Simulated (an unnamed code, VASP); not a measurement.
# Cross-check of Ge (Germanium) between VASP and the unnamed code, part 3 of 3

One calculation is typed for both programs; each brings its own data sets. How far apart do they land? The structure shown is the end of the unnamed-code relaxation below.

VASP 6.6.1 and the unnamed code.

So far: Starting point; the unnamed code: relaxation, r2SCAN; VASP: single point, r2SCAN.

### 3. VASP: single point, r2SCAN (continued)

Level of this step: r2SCAN; plane waves and PAW (Ge_d) (VASP).

Numbers of over 12 decimals in the logs are rounded to 6 here.

Parts of OUTCAR (step 3):

```text
ion  position               nearest neighbor table
   1  0.500  0.500  0.500-   2 2.42   2 2.42   2 2.42   2 2.42
   2  0.750  0.750  0.750-   1 2.42   1 2.42   1 2.42   1 2.42

  LATTYP: Found a body centered tetragonal cell.
 ALAT       =     3.8515313205
 C/A-ratio  =     1.5139717175

 Subroutine GETGRP returns: Found  4 space group operations
 (whereof  2 operations were pure point group operations)

The static configuration has the point symmetry C_1h.
 The point group associated with its full space group is C_2h.

   k-points           NKPTS =   1728   k-points in BZ     NKDIM =   1728   number of bands    NBANDS=     20

   dimension x,y,z NGX =    32 NGY =   32 NGZ =   30
   dimension x,y,z NGXF=    64 NGYF=   64 NGZF=   60

   ENCUT  =  550.0 eV  40.42 Ry    6.36 a.u.   7.63  7.63  7.36*2*pi/ulx,y,z

   NELECT =      28.0000    total number of electrons

 k-points in reciprocal lattice and weights: Points of the shifted mesh
   0.04166667  0.04166667  0.04166667       0.001
   0.04166667  0.04166667  0.12500000       0.001
   0.04166667  0.04166667  0.20833333       0.001
   0.04166667  0.04166667  0.29166667       0.001
   0.04166667  0.04166667  0.37500000       0.001
   0.04166667  0.04166667  0.45833333       0.001
   0.04166667  0.04166667  0.54166667       0.001
   0.04166667  0.04166667  0.62500000       0.001
   0.04166667  0.04166667  0.70833333       0.001
[...]
0.95833333  0.95833333  0.87500000       0.001
   0.95833333  0.95833333  0.95833333       0.001

 average (electrostatic) potential at core
       1 -79.0314       2 -79.0314

 E-fermi :   5.5973

 k-point     1 :       0.0417    0.0417    0.0417
  band No.  band energies     occupation
    ...
     10     -19.9808      2.00000
     11      -8.3798      2.00000
     12       4.5740      2.00000
     13       5.1423      2.00000
     14       5.4247      2.00000
     15       6.4609      0.00000
     16       7.9675      0.00000
     17       7.9693      0.00000
     18       8.3642      0.00000
     19      12.6049      0.00000
    ...

 k-point     2 :       0.0417    0.0417    0.1250
  band No.  band energies     occupation
    ...
     10     -19.9799      2.00000
     11      -8.2512      2.00000
     12       3.5201      2.00000
     13       4.4030      2.00000
     14       5.3633      2.00000
     15       6.9969      0.00000
     16       8.1045      0.00000
     17       8.1212      0.00000
     18       9.2543      0.00000
     19      13.2024      0.00000
    ...

 k-point     3 :       0.0417    0.0417    0.2083
  band No.  band energies     occupation
    ...
     10     -19.9681      2.00000
     11      -7.9413      2.00000
     12       1.7438      2.00000
     13       3.9675      2.00000
     14       5.0402      2.00000
     15       6.8045      0.00000
     16       8.6063      0.00000
     17       8.8361      0.00000
     18      10.4824      0.00000
     19      14.0029      0.00000
    ...

  Total        1.8167998      1.8167998      0.0661206     -0.0019399      0.0006355      0.0006355
  in kB       67.3022490     67.3022490      2.4493968     -0.0718608      0.0235413      0.0235429
  external PRESSURE =      45.6846316 kB  Pullay stress =       0.0000000 kB

  energy-cutoff  :      550.00
  volume of cell :       43.25
      direct lattice vectors                 reciprocal lattice vectors
     0.000000000  2.723443915  2.915554744    -0.183591076  0.183591076  0.171493950
     2.723443915  0.000000000  2.915554744     0.183591076 -0.183591076  0.171493950
     2.723443915  2.723443915  0.000000000     0.183591076  0.183591076 -0.171493950

 POSITION                                       TOTAL-FORCE (eV/Angst)
 -----------------------------------------------------------------------------------
      2.72341      2.72341      2.91547         0.002588      0.002588      0.001462
      4.08520      4.08520      4.37341        -0.002588     -0.002588     -0.001462
 -----------------------------------------------------------------------------------
    total drift:                                0.000000      0.000000     -0.000000

  FREE ENERGIE OF THE ION-ELECTRON SYSTEM (eV)
  ---------------------------------------------------
  free  energy   TOTEN  =       -27.6731149038 eV

  energy  without entropy=      -27.6731149038  energy(sigma->0) =      -27.67311490

 total charge
# of ion       s       p       d       tot
------------------------------------------
    1        1.102   1.337  10.030  12.470
    2        1.102   1.337  10.030  12.470
--------------------------------------------------
tot          2.205   2.675  20.060  24.940

[... 3 further parts left out ...]
```

The run ends at a pressure of 4.57 GPa, with forces up to 0.0039 eV/Å.

### 4. Comparison

Known differences besides the potentials themselves: VASP keeps PBE cores, the unnamed code makes them for the functional; the cutoff is 500 eV in the unnamed code and 550 eV in VASP; the unnamed code's pressure holds a Pulay correction, VASP's none. Total energies have different zeros and are not compared.

Compared:

| quantity | unnamed code | VASP | difference |
| --- | --- | --- | --- |
| pressure (GPa) | 4.37 | 4.57 | -0.20 |
| gap on the k mesh (eV) | 0.368 | 0.345 | +0.023 |

The largest component of a force difference here is 3 meV/Å. A gap on the mesh is an upper bound, since the band edges may lie between its points.

### 5. Summary of results

| Property | Result |
| --- | --- |
| difference in gap on the k mesh (single point, r2SCAN) | 0.023 eV |

The difference in gap on the k mesh is 0.023 eV (single point, r2SCAN), within the 0.08 eV picked in this series as the mark of a large difference. Such differences can come from data sets, numerical settings and the points named under the comparisons, not from the functional's error against experiment.

Wall times of the underlying runs (r2SCAN, Ge, 2 atoms, k-mesh 12×12×12), on shared hosts:

| program | run | cutoff | hardware | wall time |
| --- | --- | --- | --- | --- |
| VASP | SCF | 550 eV | 2 MPI ranks of AMD EPYC 9R45 (Zen 5) | not given |
| unnamed code | cell relaxation | 500 eV | 4 threads of Arm Neoverse V2 | 25 s |

[Lines on the potential files, build, host, timing and source positions are cut from VASP's logs without a mark.]

[Logs are printed without paths, hosts, clocks, repeated set-up lines and the standing remarks that a program may print on its own settings, such as how far it seeks lower states.]

[Hosts, paths, dates, database ids (printed as entryN), source tags and the programs' standing remarks are cut or masked in the printed files.]

[VASP runs that did not converge can be left out without a line of their own.]
